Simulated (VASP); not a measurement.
# GePd (Pnma) in VASP: single point with r2SCAN

Aim: the single point of GePd with r2SCAN.

All numbers are computed with VASP 6.6.1; they aren't measurements. Logs are shortened: lines on timing, memory, paths and dates and some standing lists are left out, and cuts for length are marked.

### 1 The cell of the first run

The structure is orthorhombic, space group Pnma (No. 62). Conventional cell: a = 5.697 Å, b = 3.452 Å, c = 6.170 Å, α = 90.00°, β = 90.00°, γ = 90.00°. Ge (site symmetry m) has 6 Pd at 2.46 to 2.59 Å and 2 Ge at 2.85 Å within 3.3 Å. Pd (site symmetry m) has 6 Ge at 2.46 to 2.59 Å and 4 Pd at 2.90 to 2.95 Å within 3.3 Å.

### 2 Single point, r2SCAN (15.16 Å³/atom)

Input file POSCAR:

```
GePd
1.0
    5.6969003412      0.0000000000      0.0000000000
    0.0000000000      3.4516250792      0.0000000000
    0.0000000000      0.0000000000      6.1697116487
Ge Pd
4 4
Direct
    0.8183598145      0.7500000000      0.5753106748
    0.1816401855      0.2500000000      0.4246893252
    0.6816401855      0.2500000000      0.0753106748
    0.3183598145      0.7500000000      0.9246893252
    0.9935289723      0.7500000000      0.1885529529
    0.0064710277      0.2500000000      0.8114470471
    0.5064710277      0.2500000000      0.6885529529
    0.4935289723      0.7500000000      0.3114470471
```

Input file INCAR.step1:

```
SYSTEM = GePd
PREC = Accurate
ENCUT = 520
ISMEAR = 0
SIGMA = 0.1
LREAL = .False.
LASPH = .True.
NELM = 80
NBANDS = 58
GGA = PE
ALGO = Normal
EDIFF = 1E-4
LWAVE = .True.
LCHARG = .False.
```

Input file INCAR.step2:

```
SYSTEM = GePd
PREC = Accurate
ENCUT = 520
EDIFF = 1E-6
ISMEAR = 0
SIGMA = 0.1
LREAL = .False.
LASPH = .True.
NELM = 80
ALGO = Normal
ISIF = 2
LWAVE = .False.
LCHARG = .False.
METAGGA = R2SCAN
LMIXTAU = .True.
NBANDS = 58
ISTART = 1
```

Input file KPOINTS:

```
regular mesh
0
Gamma
  6 10 6
  0 0 0
```

Potentials or basis: VASP PAW PBE potentials, release 64 (Ge_d, Pd).

The run is started by

```bash
$ cat potpaw_PBE.64/Ge_d/POTCAR potpaw_PBE.64/Pd/POTCAR > POTCAR
$ cp INCAR.step1 INCAR
$ mpirun -np 1 vasp_std > vasp.out
$ cp INCAR.step2 INCAR
$ mpirun -np 1 vasp_std > vasp.out
```

OUTCAR:

```text
SYSTEM = GePd
   PREC = Accurate
   ENCUT = 520
   EDIFF = 1E-6
   ISMEAR = 0
   LREAL = .False.
   LASPH = .True.
   NELM = 80
   ISIF = 2
   METAGGA = R2SCAN
   ISTART = 1

 ion  position               nearest neighbor table
   1  0.818  0.750  0.575-   8 2.46   6 2.50   6 2.50   7 2.57   7 2.57   5 2.59   2 2.85   2 2.85

   2  0.182  0.250  0.425-   7 2.46   5 2.50   5 2.50   8 2.57   8 2.57   6 2.59   1 2.85   1 2.85

   3  0.682  0.250  0.075-   6 2.46   8 2.50   8 2.50   5 2.57   5 2.57   7 2.59   4 2.85   4 2.85

   4  0.318  0.750  0.925-   5 2.46   7 2.50   7 2.50   6 2.57   6 2.57   8 2.59   3 2.85   3 2.85

   5  0.994  0.750  0.189-   4 2.46   2 2.50   2 2.50   3 2.57   3 2.57   1 2.59   6 2.90   6 2.90
                             8 2.95   8 2.95
   6  0.006  0.250  0.811-   3 2.46   1 2.50   1 2.50   4 2.57   4 2.57   2 2.59   5 2.90   5 2.90
                             7 2.95   7 2.95
   7  0.506  0.250  0.689-   2 2.46   4 2.50   4 2.50   1 2.57   1 2.57   3 2.59   8 2.90   8 2.90
                             6 2.95   6 2.95
   8  0.494  0.750  0.311-   1 2.46   3 2.50   3 2.50   2 2.57   2 2.57   4 2.59   7 2.90   7 2.90
                             5 2.95   5 2.95

  LATTYP: Found a simple orthorhombic cell.
 ALAT       =     3.4516250792
 B/A-ratio  =     1.6504980148
 C/A-ratio  =     1.7874802469

  Lattice vectors:

 A1 = (   0.0000000000,  -3.4516250792,   0.0000000000)
 A2 = (   5.6969003412,   0.0000000000,   0.0000000000)
 A3 = (   0.0000000000,   0.0000000000,   6.1697116487)

Analysis of symmetry for initial positions (statically):
=====================================================================
 Subroutine PRICEL returns:
 Original cell was already a primitive cell.

 Routine SETGRP: Setting up the symmetry group for a
 simple orthorhombic supercell.

 Subroutine GETGRP returns: Found  8 space group operations
 (whereof  2 operations were pure point group operations)
 out of a pool of  8 trial point group operations.

The static configuration has the point symmetry S_2 .
 The point group associated with its full space group is D_2h.

Analysis of symmetry for dynamics (positions and initial velocities):
=====================================================================
 Subroutine PRICEL returns:
 Original cell was already a primitive cell.

 Routine SETGRP: Setting up the symmetry group for a
 simple orthorhombic supercell.

 Subroutine GETGRP returns: Found  8 space group operations
 (whereof  2 operations were pure point group operations)
 out of a pool of  8 trial point group operations.

The dynamic configuration has the point symmetry S_2 .
 The point group associated with its full space group is D_2h.

 Subroutine INISYM returns: Found  8 space group operations
 (whereof  2 operations are pure point group operations),
 and found     1 'primitive' translations

----------------------------------------------------------------------------------------

                                     Primitive cell

  volume of cell :     121.3185

  direct lattice vectors                    reciprocal lattice vectors
     5.696900341  0.000000000  0.000000000     0.175534052  0.000000000  0.000000000
     0.000000000  3.451625079  0.000000000     0.000000000  0.289718604  0.000000000
     0.000000000  0.000000000  6.169711649     0.000000000  0.000000000  0.162082129

  length of vectors
     5.696900341  3.451625079  6.169711649     0.175534052  0.289718604  0.162082129

  position of ions in fractional coordinates (direct lattice)
     0.818359814  0.750000000  0.575310675
     0.181640186  0.250000000  0.424689325
     0.681640186  0.250000000  0.075310675
     0.318359814  0.750000000  0.924689325
     0.993528972  0.750000000  0.188552953
     0.006471028  0.250000000  0.811447047
     0.506471028  0.250000000  0.688552953
     0.493528972  0.750000000  0.311447047

  ion indices of the primitive-cell ions
   primitive index   ion index
                 1           1
                 2           2
                 3           3
                 4           4
                 5           5
                 6           6
                 7           7
                 8           8

----------------------------------------------------------------------------------------

 KPOINTS: regular mesh

Automatic generation of k-mesh.
 Grid dimensions read from file:
 generate k-points for:    6   10    6

 Generating k-lattice:

  Cartesian coordinates                     Fractional coordinates (reciprocal lattice)
     0.029255675  0.000000000  0.000000000     0.166666667  0.000000000  0.000000000
     0.000000000  0.028971860  0.000000000     0.000000000  0.100000000  0.000000000
     0.000000000  0.000000000  0.027013688     0.000000000  0.000000000  0.166666667

  Length of vectors
     0.029255675  0.028971860  0.027013688

  Shift w.r.t. Gamma in fractional coordinates (k-lattice)
     0.000000000  0.000000000  0.000000000

 Subroutine IBZKPT returns following result:
 ===========================================

 Found     96 irreducible k-points:

 Following reciprocal coordinates:
            Coordinates               Weight
  0.000000  0.000000  0.000000      1.000000
  0.166667  0.000000  0.000000      2.000000
  0.333333  0.000000  0.000000      2.000000
  0.500000  0.000000  0.000000      1.000000
  0.000000  0.100000  0.000000      2.000000
  0.166667  0.100000  0.000000      4.000000
[... 16 lines left out ...]
  0.333333  0.500000  0.000000      2.000000
  0.500000  0.500000  0.000000      1.000000
 [... further k-points ...]
   k-points           NKPTS =     96   k-points in BZ     NKDIM =     96   number of bands    NBANDS=     58
   number of dos      NEDOS =    301   number of ions     NIONS =      8
   total plane-waves  NPLWV =  56448
   dimension x,y,z NGX =    42 NGY =   28 NGZ =   48
   dimension x,y,z NGXF=    84 NGYF=   56 NGZF=   96
   ions per type =               4   4
   NGX,Y,Z   is equivalent  to a cutoff of  12.26, 13.49, 12.93 a.u.
   NGXF,Y,Z  is equivalent  to a cutoff of  24.51, 26.97, 25.87 a.u.
 SYSTEM =  GePd
   PREC   = accura    normal or accurate (medium, high low for compatibility)
   ISTART =      1    job   : 0-new  1-cont  2-samecut
   ICHARG =      0    charge: 1-file 2-atom 10-const
   ISPIN  =      1    spin polarized calculation?
   LNONCOLLINEAR =      F non collinear calculations
   LSORBIT =      F    spin-orbit coupling
   LASPH  =      T    aspherical Exc in radial PAW
   ENCUT  =  520.0 eV  38.22 Ry    6.18 a.u.  10.59  6.42 11.47*2*pi/ulx,y,z
   NELM   =     80;   NELMIN=  2; NELMDL=  0     # of ELM steps
   EDIFF  = 0.1E-05   stopping-criterion for ELM
   LREAL  =      F    real-space projection
   EDIFFG = 0.1E-04   stopping-criterion for IOM
   NSW    =      0    number of steps for IOM
   IBRION =     -1    ionic relax: 0-MD 1-quasi-New 2-CG
   NFREE  =      0    steps in history (QN), initial steepest desc. (CG)
   ISIF   =      2    stress and relaxation
   ISYM   =      2    0-nonsym 1-usesym 2-fastsym
   POTIM  = 0.5000    time-step for ionic-motion
   TEBEG  =    0.0;   TEEND  =   0.0 temperature during run
   PSTRESS=    0.0 pullay stress
   NELECT =      96.0000    total number of electrons
   NUPDOWN=      -1.0000    fix difference up-down
   EMIN   =  10.00;   EMAX   =-10.00  energy-range for DOS
   EFERMI =   0.00;   METHOD = LEGACY
   ISMEAR =     0;   SIGMA  =   0.10  broadening in eV -4-tet -1-fermi 0-gaus
   EFERMI_NEDOS =   21; number of points for ismear=-14 and -15
   IALGO  =     38    algorithm
   IMIX   =      4    mixing-type and parameters
     AMIX     =   0.40;   BMIX     =  1.00
     AMIX_MAG =   1.60;   BMIX_MAG =  1.00
  volume/ion in A,a.u.               =      15.16       102.34
  Fermi-wavevector in a.u.,A,eV,Ry     =   1.514222  2.861465 31.196365  2.292868
  Thomas-Fermi vector in A             =   2.623908
   LORBIT       =      0    0 simple, 1 ext, 2 COOP (PROOUT), +10 PAW based schemes
   METAGGA = R2SCAN    functional components
   LHFCALC =     F    Hartree Fock is set to
   AEXX    =    0.0000 exact exchange contribution
   IVDW    =     0    specifies the selected vdW correction
   LEPSILON=     F    determine dielectric tensor
   LRPA    =     F    only Hartree local field effects (RPA)
 non-spin polarized calculation
 Gauss-broadening in eV      SIGMA  =   0.10
  energy-cutoff  :      520.00
  volume of cell :      121.32
 maximum number of plane-waves:      3293
   NGX = 21   NGY = 13   NGZ = 23

 number of electron      96.0000033 magnetization

 Free energy of the ion-electron system (eV)
  ---------------------------------------------------
  ext. energy  EPLUGINS =         0.00000000
  ---------------------------------------------------
  free energy    TOTEN  =      -150.48836969 eV

  energy without entropy =     -150.48083817  energy(sigma->0) =     -150.48460393

 E-fermi :   9.8838     XC(G=0): -13.7905

 val. band max:        9.8735443185   @ k =   0.0000   0.1000   0.3333
 cond. band min:       9.8989486478   @ k =   0.3333   0.3000   0.3333
 fundamental gap:      0.0254043293
 Fermi energy:         9.8838158765

 k-point     1 :       0.0000    0.0000    0.0000
  band No.  band energies     occupation
      1     -15.9610      2.00000
      2     -15.9575      2.00000
      3     -15.9408      2.00000
      4     -15.9345      2.00000
      5     -15.9072      2.00000
      6     -15.9002      2.00000
[... 50 lines left out ...]
     57      16.5621      0.00000
     58      16.7425      0.00000

 k-point     2 :       0.1667    0.0000    0.0000
  band No.  band energies     occupation
      1     -15.9606      2.00000
      2     -15.9576      2.00000
      3     -15.9400      2.00000
      4     -15.9345      2.00000
      5     -15.9071      2.00000
      6     -15.9005      2.00000
[... 50 lines left out ...]
     57      16.1847      0.00000
     58      17.0684      0.00000
[... 1279 lines left out ...]
     57      17.1585      0.00000
     58      17.1650      0.00000

 k-point    24 :       0.5000    0.5000    0.0000
  band No.  band energies     occupation
      1     -15.9404      2.00000
      2     -15.9404      2.00000
      3     -15.9404      2.00000
      4     -15.9404      2.00000
      5     -15.9045      2.00000
      6     -15.9045      2.00000
[... 50 lines left out ...]
     57      17.0621      0.00000
     58      17.0621      0.00000

 [... further k-points ...]

------------------------ aborting loop because EDIFF is reached ----------------------------------------

  FORCE on cell =-STRESS in cart. coord.  units (eV):
  Direction    XX          YY          ZZ          XY          YZ          ZX
  --------------------------------------------------------------------------------------
  -------------------------------------------------------------------------------------
  Total        7.6922489      7.7407594      7.7844659      0.0000000      0.0000000      0.0000000
  in kB      101.5866894    102.2273368    102.8045407      0.0000000      0.0000000      0.0000000
  external PRESSURE =     102.2061890 kB  Pullay stress =       0.0000000 kB

 VOLUME and BASIS-vectors are now :
 -----------------------------------------------------------------------------
  energy-cutoff  :      520.00
  volume of cell :      121.32
      direct lattice vectors                 reciprocal lattice vectors
     5.696900341  0.000000000  0.000000000     0.175534052  0.000000000  0.000000000
     0.000000000  3.451625079  0.000000000     0.000000000  0.289718604  0.000000000
     0.000000000  0.000000000  6.169711649     0.000000000  0.000000000  0.162082129

 POSITION                                       TOTAL-FORCE (eV/Angst)
 -----------------------------------------------------------------------------------
      4.66211      2.58872      3.54950         0.021492     -0.000000      0.007366
      1.03479      0.86291      2.62021        -0.021492     -0.000000     -0.007366
      3.88324      0.86291      0.46465        -0.021492     -0.000000      0.007366
      1.81366      2.58872      5.70507         0.021492     -0.000000     -0.007366
      5.66004      2.58872      1.16332         0.003352      0.000000      0.009335
      0.03686      0.86291      5.00639        -0.003352     -0.000000     -0.009335
      2.88531      0.86291      4.24817        -0.003352     -0.000000      0.009335
      2.81159      2.58872      1.92154         0.003352     -0.000000     -0.009335
 -----------------------------------------------------------------------------------
    total drift:                                0.000000      0.000000     -0.000000

  FREE ENERGIE OF THE ION-ELECTRON SYSTEM (eV)
  ---------------------------------------------------
  free  energy   TOTEN  =      -150.4883696915 eV

  energy  without entropy=     -150.4808381705  energy(sigma->0) =     -150.48460393
```

It took 55 min on 1 thread of Oxide Virtual Turin-like, shared host; peak memory 0.56 GiB.

Results:

```yaml
Free_energy: -150.4884 eV
Pressure: 10.2 GPa
Largest_force: 0.023 eV/Å
Band_gap_on_the_k_mesh: zero (bands 48 and 49 overlap by 1.98 eV)
```

Forces on the atoms (eV/Å):
```
Ge   0.021  0.000  0.007
Ge  -0.021  0.000 -0.007
Ge  -0.021  0.000  0.007
Ge   0.021  0.000 -0.007
Pd   0.003  0.000  0.009
Pd  -0.003  0.000 -0.009
Pd  -0.003  0.000  0.009
Pd   0.003  0.000 -0.009
```

Stress tensor (GPa, compression positive):
```
10.16  0.00  0.00
 0.00 10.22  0.00
 0.00  0.00 10.28
```

Caveat: the cell stands under pressure; the PAW data sets were made with another functional, which shifts forces and pressure a little.

The gap in the log of VASP goes by the Fermi energy; the results here count the filled bands.